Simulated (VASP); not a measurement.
# CdAg (P4/mmm) in VASP: further runs, part 2 of 2

VASP 6.6.1.

## 4. Single point, r2SCAN (strain +0.015 along x and y, -0.015 along z)

Input file POSCAR:

```
CdAg
1.0
    3.3799500000      0.0000000000      0.0000000000
    0.0000000000      3.3799500000      0.0000000000
    0.0000000000      0.0000000000      3.2800500000
Cd Ag
1 1
Direct
    0.5000000000      0.5000000000      0.5000000000
    0.0000000000      0.0000000000      0.0000000000
```

Input file INCAR.step1:

```
  PREC = Accurate
  ENCUT = 520
  ISMEAR = 0
  SIGMA = 0.15
  LREAL = F
  LASPH = T
  NELM = 80
  NBANDS = 18
  GGA = PE
  ALGO = Normal
  EDIFF = 1E-4
  LWAVE = T
  LCHARG = F
```

Input file INCAR.step2:

```
  PREC = Accurate
  ENCUT = 520
  EDIFF = 1E-6
  ISMEAR = 0
  SIGMA = 0.15
  LREAL = F
  LASPH = T
  NELM = 80
  ALGO = Normal
  ISIF = 2
  LWAVE = F
  LCHARG = F
  METAGGA = R2SCAN
  LMIXTAU = T
  NBANDS = 18
  ISTART = 1
```

Input file KPOINTS:

```
regular mesh
0
Gamma
  14 14 14
```

Run with:

```console
> cat potpaw_PBE.64/Cd/POTCAR potpaw_PBE.64/Ag/POTCAR > POTCAR
> cp INCAR.step1 INCAR
> mpirun -np 1 vasp_std > vasp.out
> cp INCAR.step2 INCAR
> mpirun -np 1 vasp_std > vasp.out
```

It took 3.2 min on 1 thread of Intel Xeon 6975P-C (Granite Rapids), shared host; peak memory 0.32 GiB.

It converged, with:

| Quantity | Value |
| --- | --- |
| Free energy | -41.5777 eV |
| Pressure | 0.3 GPa |
| Band gap on the k mesh | zero (an odd number of electrons rules out a gap without spin polarisation) |

Stress tensor (GPa, compression positive):
```
0.17 0.00 0.00
0.00 0.17 0.00
0.00 0.00 0.57
```

Levels at points of the mesh, in eV from the Fermi level:
| k point | band 9 | band 10 | band 11 | band 12 | band 13 | band 14 | band 15 | band 16 |
| --- | --- | --- | --- | --- | --- | --- | --- | --- |
| (0.00, 0.00, 0.00) | -4.65 | -4.62 | -4.62 | 5.00 | 5.00 | 5.88 | 9.78 | 10.66 |
| (0.50, 0.00, 0.00) | -5.20 | -4.94 | -4.77 | -3.15 | 10.31 | 10.68 | 11.13 | 11.38 |
| (0.50, 0.50, 0.00) | -4.72 | -4.43 | -1.58 | -1.58 | 1.20 | 1.68 | 12.23 | 12.68 |
| (0.00, 0.00, 0.50) | -5.32 | -4.82 | -4.63 | -2.86 | 10.60 | 10.60 | 10.93 | 10.93 |
| (0.50, 0.00, 0.50) | -4.74 | -4.36 | -1.45 | -1.39 | 1.49 | 1.99 | 11.57 | 12.12 |
| (0.50, 0.50, 0.50) | -4.40 | -4.32 | 2.62 | 4.15 | 4.17 | 4.28 | 4.28 | 4.44 |

Caveat: the cell differs from its parent crystal (strain +0.015 along x and y, -0.015 along z); the PAW data sets were made with another functional, which shifts forces and pressure a little.

## 5. Single point, r2SCAN (strain +0.030 along x and y, -0.030 along z)

Input file POSCAR:

```
CdAg
1.0
    3.4299000000      0.0000000000      0.0000000000
    0.0000000000      3.4299000000      0.0000000000
    0.0000000000      0.0000000000      3.2301000000
Cd Ag
1 1
Direct
    0.5000000000      0.5000000000      0.5000000000
    0.0000000000      0.0000000000      0.0000000000
```

Input file INCAR.step1:

```
PREC = Accurate
ENCUT = 520
ISMEAR = 0
SIGMA = 0.15
LREAL = False
LASPH = True
NELM = 100
NBANDS = 18
GGA = PE
ALGO = Normal
EDIFF = 1E-4
LWAVE = True
LCHARG = False
```

Input file INCAR.step2:

```
PREC = Accurate
ENCUT = 520
EDIFF = 1E-6
ISMEAR = 0
SIGMA = 0.15
LREAL = False
LASPH = True
NELM = 100
ALGO = Normal
ISIF = 2
LWAVE = False
LCHARG = False
METAGGA = R2SCAN
LMIXTAU = True
NBANDS = 18
ISTART = 1
```

Input file KPOINTS:

```
Automatic mesh
0
Gamma
  14 14 14
```

Potentials or basis: VASP PAW PBE potentials, release 64 (Cd, Ag).

Run with:

```console
> cat potpaw_PBE.64/Cd/POTCAR potpaw_PBE.64/Ag/POTCAR > POTCAR
> cp INCAR.step1 INCAR
> mpirun -np 1 vasp_std > vasp.out
> cp INCAR.step2 INCAR
> mpirun -np 1 vasp_std > vasp.out
```

OUTCAR:

```text
PREC = Accurate
   ENCUT = 520
   EDIFF = 1E-6
   ISMEAR = 0
   LREAL = False
   LASPH = True
   NELM = 100
   ISIF = 2
   METAGGA = R2SCAN
   ISTART = 1

 ion  position               nearest neighbor table
   1  0.500  0.500  0.500-   2 2.91   2 2.91   2 2.91   2 2.91   2 2.91   2 2.91   2 2.91   2 2.91

   2  0.000  0.000  0.000-   1 2.91   1 2.91   1 2.91   1 2.91   1 2.91   1 2.91   1 2.91   1 2.91

  LATTYP: Found a simple tetragonal cell.
 ALAT       =     3.4299000000
 C/A-ratio  =     0.9417475728

  Lattice vectors:

 A1 = (   3.4299000000,   0.0000000000,   0.0000000000)
 A2 = (   0.0000000000,   3.4299000000,   0.0000000000)
 A3 = (   0.0000000000,   0.0000000000,   3.2301000000)

Analysis of symmetry for initial positions (statically):
=====================================================================
 Subroutine PRICEL returns:
 Original cell was already a primitive cell.

 Routine SETGRP: Setting up the symmetry group for a
 simple tetragonal supercell.

 Subroutine GETGRP returns: Found 16 space group operations
 (whereof 16 operations were pure point group operations)
 out of a pool of 16 trial point group operations.

The static configuration has the point symmetry D_4h.

Analysis of symmetry for dynamics (positions and initial velocities):
=====================================================================
 Subroutine PRICEL returns:
 Original cell was already a primitive cell.

 Routine SETGRP: Setting up the symmetry group for a
 simple tetragonal supercell.

 Subroutine GETGRP returns: Found 16 space group operations
 (whereof 16 operations were pure point group operations)
 out of a pool of 16 trial point group operations.

The dynamic configuration has the point symmetry D_4h.

 Subroutine INISYM returns: Found 16 space group operations
 (whereof 16 operations are pure point group operations),
 and found     1 'primitive' translations

----------------------------------------------------------------------------------------

                                     Primitive cell

  volume of cell :      37.9996

  direct lattice vectors                    reciprocal lattice vectors
     3.429900000  0.000000000  0.000000000     0.291553690  0.000000000  0.000000000
     0.000000000  3.429900000  0.000000000     0.000000000  0.291553690  0.000000000
     0.000000000  0.000000000  3.230100000     0.000000000  0.000000000  0.309587938

  length of vectors
     3.429900000  3.429900000  3.230100000     0.291553690  0.291553690  0.309587938

  position of ions in fractional coordinates (direct lattice)
     0.500000000  0.500000000  0.500000000
     0.000000000  0.000000000  0.000000000

  ion indices of the primitive-cell ions
   primitive index   ion index
                 1           1
                 2           2

----------------------------------------------------------------------------------------

 KPOINTS: Automatic mesh

Automatic generation of k-mesh.
 Grid dimensions read from file:
 generate k-points for:   14   14   14

 Generating k-lattice:

  Cartesian coordinates                     Fractional coordinates (reciprocal lattice)
     0.020825264  0.000000000  0.000000000     0.071428571  0.000000000  0.000000000
     0.000000000  0.020825264  0.000000000     0.000000000  0.071428571  0.000000000
     0.000000000  0.000000000  0.022113424     0.000000000  0.000000000  0.071428571

  Length of vectors
     0.020825264  0.020825264  0.022113424

  Shift w.r.t. Gamma in fractional coordinates (k-lattice)
     0.000000000  0.000000000  0.000000000

 Subroutine IBZKPT returns following result:
 ===========================================

 Found    288 irreducible k-points:

 Following reciprocal coordinates:
            Coordinates               Weight
  0.000000  0.000000  0.000000      1.000000
  0.071429  0.000000  0.000000      4.000000
  0.142857  0.000000  0.000000      4.000000
  0.214286  0.000000  0.000000      4.000000
  0.285714  0.000000  0.000000      4.000000
  0.357143  0.000000  0.000000      4.000000
[... 16 lines left out ...]
  0.285714  0.214286  0.000000      8.000000
  0.357143  0.214286  0.000000      8.000000
 [... further k-points ...]
   k-points           NKPTS =    288   k-points in BZ     NKDIM =    288   number of bands    NBANDS=     18
   number of dos      NEDOS =    301   number of ions     NIONS =      2
   total plane-waves  NPLWV =  18816
   dimension x,y,z NGX =    28 NGY =   28 NGZ =   24
   dimension x,y,z NGXF=    56 NGYF=   56 NGZF=   48
   ions per type =               1   1
   NGX,Y,Z   is equivalent  to a cutoff of  13.57, 13.57, 12.35 a.u.
   NGXF,Y,Z  is equivalent  to a cutoff of  27.14, 27.14, 24.70 a.u.
 SYSTEM =  unknown system
   PREC   = accura    normal or accurate (medium, high low for compatibility)
   ISTART =      1    job   : 0-new  1-cont  2-samecut
   ICHARG =      0    charge: 1-file 2-atom 10-const
   ISPIN  =      1    spin polarized calculation?
   LNONCOLLINEAR =      F non collinear calculations
   LSORBIT =      F    spin-orbit coupling
   LASPH  =      T    aspherical Exc in radial PAW
   ENCUT  =  520.0 eV  38.22 Ry    6.18 a.u.   6.38  6.38  6.01*2*pi/ulx,y,z
   NELM   =    100;   NELMIN=  2; NELMDL=  0     # of ELM steps
   EDIFF  = 0.1E-05   stopping-criterion for ELM
   LREAL  =      F    real-space projection
[... 7 lines left out ...]
   TEBEG  =    0.0;   TEEND  =   0.0 temperature during run
   PSTRESS=    0.0 pullay stress
   NELECT =      23.0000    total number of electrons
   NUPDOWN=      -1.0000    fix difference up-down
   EMIN   =  10.00;   EMAX   =-10.00  energy-range for DOS
   EFERMI =   0.00;   METHOD = LEGACY
   ISMEAR =     0;   SIGMA  =   0.15  broadening in eV -4-tet -1-fermi 0-gaus
   EFERMI_NEDOS =   21; number of points for ismear=-14 and -15
   IALGO  =     38    algorithm
   IMIX   =      4    mixing-type and parameters
     AMIX     =   0.40;   BMIX     =  1.00
     AMIX_MAG =   1.60;   BMIX_MAG =  1.00
  volume/ion in A,a.u.               =      19.00       128.22
  Fermi-wavevector in a.u.,A,eV,Ry     =   1.384813  2.616917 26.091990  1.917707
  Thomas-Fermi vector in A             =   2.509282
   LORBIT       =      0    0 simple, 1 ext, 2 COOP (PROOUT), +10 PAW based schemes
   METAGGA = R2SCAN    functional components
   LHFCALC =     F    Hartree Fock is set to
   AEXX    =    0.0000 exact exchange contribution
   IVDW    =     0    specifies the selected vdW correction
   LEPSILON=     F    determine dielectric tensor
   LRPA    =     F    only Hartree local field effects (RPA)
 non-spin polarized calculation
 Gauss-broadening in eV      SIGMA  =   0.15
  energy-cutoff  :      520.00
  volume of cell :       38.00
 maximum number of plane-waves:      1048
 NGX is ok and might be reduce to    28
   NGX = 13   NGY = 13   NGZ = 13

 number of electron      22.9999996 magnetization

 Free energy of the ion-electron system (eV)
  ---------------------------------------------------
  ext. energy  EPLUGINS =         0.00000000
  ---------------------------------------------------
  free energy    TOTEN  =       -41.57398986 eV

  energy without entropy =      -41.56835681  energy(sigma->0) =      -41.57117333

 E-fermi :   5.5413     XC(G=0): -12.4878

 val. band max:        5.5295269372   @ k =   0.2143   0.0714   0.3571
 cond. band min:       5.5552392160   @ k =   0.3571   0.2857   0.1429
 fundamental gap:      0.0257122788
 Fermi energy:         5.5413483302

 k-point     1 :       0.0000    0.0000    0.0000
  band No.  band energies     occupation
      1      -4.3477      2.00000
      2      -4.2730      2.00000
      3      -3.6883      2.00000
      4      -3.5872      2.00000
      5      -3.5872      2.00000
      6      -3.3523      2.00000
[... 10 lines left out ...]
     17      17.3678      0.00000
     18      22.6123      0.00000

 k-point     2 :       0.0714    0.0000    0.0000
  band No.  band energies     occupation
      1      -4.3369      2.00000
      2      -4.2519      2.00000
      3      -3.6926      2.00000
      4      -3.5919      2.00000
      5      -3.5826      2.00000
      6      -3.2744      2.00000
[... 10 lines left out ...]
     17      17.3790      0.00000
     18      22.2736      0.00000
[... 442 lines left out ...]
 k-point    24 :       0.3571    0.2143    0.0000
  band No.  band energies     occupation
      1      -4.1552      2.00000
      2      -3.9722      2.00000
      3      -3.7346      2.00000
      4      -3.7187      2.00000
      5      -3.6070      2.00000
      6      -0.9714      2.00000
[... 10 lines left out ...]
     17      19.8876      0.00000
     18      20.3516      0.00000

 [... further k-points ...]
[... 5 lines left out ...]
  --------------------------------------------------------------------------------------
  -------------------------------------------------------------------------------------
  Total       -0.2649328     -0.2649328     -0.0592851      0.0000000     -0.0000000      0.0000000
  in kB      -11.1703664    -11.1703664     -2.4996367      0.0000000     -0.0000000      0.0000000
  external PRESSURE =      -8.2801232 kB  Pullay stress =       0.0000000 kB

 VOLUME and BASIS-vectors are now :
 -----------------------------------------------------------------------------
  energy-cutoff  :      520.00
  volume of cell :       38.00
      direct lattice vectors                 reciprocal lattice vectors
     3.429900000  0.000000000  0.000000000     0.291553690  0.000000000  0.000000000
     0.000000000  3.429900000  0.000000000     0.000000000  0.291553690  0.000000000
     0.000000000  0.000000000  3.230100000     0.000000000  0.000000000  0.309587938

 POSITION                                       TOTAL-FORCE (eV/Angst)
 -----------------------------------------------------------------------------------
      1.71495      1.71495      1.61505         0.000000      0.000000      0.000000
      0.00000      0.00000      0.00000         0.000000      0.000000      0.000000
 -----------------------------------------------------------------------------------
    total drift:                                0.000000      0.000000      0.000000

  FREE ENERGIE OF THE ION-ELECTRON SYSTEM (eV)
  ---------------------------------------------------
  free  energy   TOTEN  =       -41.5739898590 eV

  energy  without entropy=      -41.5683568051  energy(sigma->0) =      -41.57117333
```

OUTCAR.step1:

```text
PREC = Accurate
   ENCUT = 520
   ISMEAR = 0
   LREAL = False
   LASPH = True
[... 728 lines left out ...]
      1.71495      1.71495      1.61505         0.000000      0.000000      0.000000
      0.00000      0.00000      0.00000         0.000000      0.000000      0.000000
 -----------------------------------------------------------------------------------
    total drift:                                0.000000      0.000000      0.000000

  FREE ENERGIE OF THE ION-ELECTRON SYSTEM (eV)
  ---------------------------------------------------
  free  energy   TOTEN  =        -3.5731765271 eV

  energy  without entropy=       -3.5672980321  energy(sigma->0) =       -3.57023728
```

OSZICAR.step1:

```text
N       E                     dE             d eps       ncg     rms          rms(c)
DAV:   1     0.152461642864E+03    0.15246E+03   -0.11904E+04 10528   0.123E+03
DAV:   2    -0.743882738356E+00   -0.15321E+03   -0.14720E+03 10706   0.312E+02
DAV:   3    -0.387596183307E+01   -0.31321E+01   -0.31251E+01 11886   0.514E+01
DAV:   4    -0.388428546751E+01   -0.83236E-02   -0.83229E-02 11030   0.245E+00
DAV:   5    -0.388434827616E+01   -0.62809E-04   -0.62808E-04 11088   0.226E-01    0.597E+00
DAV:   6    -0.359303467410E+01    0.29131E+00   -0.99405E-01 10684   0.103E+01    0.408E+00
DAV:   7    -0.357708236853E+01    0.15952E-01   -0.28087E-02 10738   0.252E+00    0.248E+00
DAV:   8    -0.357321956054E+01    0.38628E-02   -0.83837E-03 10954   0.914E-01    0.257E-01
DAV:   9    -0.357317652711E+01    0.43033E-04   -0.91539E-04 10796   0.403E-01
   1 F= -.35731765E+01 E0= -.35702373E+01  d E =-.587849E-02
```

It took 3.3 min on 1 thread of Intel Xeon 6975P-C (Granite Rapids), shared host; peak memory 0.32 GiB.

What came out:

* Free energy: -41.5740 eV
* Pressure: -0.8 GPa
* Band gap on the k mesh: zero (an odd number of electrons rules out a gap without spin polarisation)

Stress tensor (GPa, compression positive):
```
-1.12  0.00  0.00
 0.00 -1.12  0.00
 0.00  0.00 -0.25
```

Levels at points of the mesh, in eV from the Fermi level:
```csv
k point,band 9,band 10,band 11,band 12,band 13,band 14,band 15,band 16
"(0.00, 0.00, 0.00)",-4.62,-4.56,-4.56,4.71,4.71,6.48,9.32,10.35
"(0.50, 0.00, 0.00)",-5.06,-4.97,-4.69,-3.20,9.87,10.24,10.99,11.50
"(0.50, 0.50, 0.00)",-4.65,-4.42,-1.61,-1.61,0.97,1.45,12.60,13.04
"(0.00, 0.00, 0.50)",-5.29,-4.79,-4.36,-2.63,10.44,10.44,10.74,10.74
"(0.50, 0.00, 0.50)",-4.69,-4.28,-1.36,-1.22,1.55,2.08,11.27,11.90
"(0.50, 0.50, 0.50)",-4.39,-4.23,2.59,3.97,4.07,4.33,4.33,4.51
```

Caveat: the cell differs from its parent crystal (strain +0.030 along x and y, -0.030 along z); the PAW data sets were made with another functional, which shifts forces and pressure a little.

## 6. Single point, r2SCAN (strain +0.000 along x and y, +0.030 along z)

Input file POSCAR:

```
CdAg
1.0
    3.3300000000      0.0000000000      0.0000000000
    0.0000000000      3.3300000000      0.0000000000
    0.0000000000      0.0000000000      3.4299000000
Cd Ag
1 1
Direct
    0.5000000000      0.5000000000      0.5000000000
    0.0000000000      0.0000000000      0.0000000000
```

Input file INCAR.step1:

```
PREC = Accurate
ENCUT = 520
ISMEAR = 0
SIGMA = 0.15
LREAL = F
LASPH = T
NELM = 100
NBANDS = 18
GGA = PE
ALGO = Normal
EDIFF = 1E-4
LWAVE = T
LCHARG = F
```

Input file INCAR.step2:

```
PREC = Accurate
ENCUT = 520
EDIFF = 1E-7
ISMEAR = 0
SIGMA = 0.15
LREAL = F
LASPH = T
NELM = 100
ALGO = Normal
ISIF = 2
LWAVE = F
LCHARG = F
METAGGA = R2SCAN
LMIXTAU = T
NBANDS = 18
ISTART = 1
```

Input file KPOINTS:

```
regular mesh
0
Gamma
  14 14 14
```

Potentials or basis: VASP PAW PBE potentials, release 64 (Cd, Ag).

Run with:

```console
> cat potpaw_PBE.64/Cd/POTCAR potpaw_PBE.64/Ag/POTCAR > POTCAR
> cp INCAR.step1 INCAR
> mpirun -np 1 vasp_std > vasp.out
> cp INCAR.step2 INCAR
> mpirun -np 1 vasp_std > vasp.out
```

Wall time 4 min (1 thread of Intel Xeon 6975P-C (Granite Rapids), shared host); peak memory 0.33 GiB.

The run converged. Its results:

```
Free energy            : -41.5775 eV
Pressure               : -1.0 GPa
Band gap on the k mesh : zero (an odd number of electrons rules out a gap without spin polarisation)
```

Stress tensor (GPa, compression positive):
```
-1.00  0.00  0.00
 0.00 -1.00  0.00
 0.00  0.00 -0.92
```

Levels at points of the mesh, in eV from the Fermi level:
| k point | band 10 | band 11 | band 12 | band 13 | band 14 | band 15 |
| --- | --- | --- | --- | --- | --- | --- |
| (0.00, 0.00, 0.00) | -4.60 | -4.58 | 4.70 | 5.54 | 5.54 | 9.55 |
| (0.50, 0.00, 0.00) | -4.76 | -4.69 | -2.94 | 10.14 | 10.48 | 10.91 |
| (0.50, 0.50, 0.00) | -4.31 | -1.31 | -1.31 | 1.52 | 2.03 | 11.24 |
| (0.00, 0.00, 0.50) | -4.98 | -4.71 | -3.21 | 10.63 | 10.63 | 11.05 |
| (0.50, 0.00, 0.50) | -4.37 | -1.50 | -1.44 | 1.24 | 1.74 | 11.88 |
| (0.50, 0.50, 0.50) | -4.29 | 2.55 | 4.17 | 4.17 | 4.22 | 4.22 |

Caveat: the cell differs from its parent crystal (strain +0.000 along x and y, +0.030 along z); the PAW data sets were made with another functional, which shifts forces and pressure a little.

## 7. Summary

| cell | gap on the mesh (eV) | pressure (GPa) |
| --- | --- | --- |
| a = 3.380, b = 3.380, c = 3.230 Å, 2 atoms | none | 1.8 |
| a = 3.330, b = 3.330, c = 3.380 Å, 2 atoms | none | 0.3 |
| a = 3.380, b = 3.380, c = 3.280 Å, 2 atoms | none | 0.3 |
| a = 3.430, b = 3.430, c = 3.230 Å, 2 atoms | none | -0.8 |
| a = 3.330, b = 3.330, c = 3.430 Å, 2 atoms | none | -1.0 |

Alike in all rows: task single point; level r2SCAN; potentials or basis VASP PAW PBE potentials, release 64 (Cd, Ag); no spin polarisation; k mesh 14 × 14 × 14; cutoff (eV) 520; smearing gaussian 0.15 eV.

Caveats: the PAW data sets were made with another functional, which shifts forces and pressure a little.

Total energies depend on the potentials used, so only differences within one code and one set of settings carry meaning.

The gap in the log of VASP goes by the Fermi energy; the results here count the filled bands.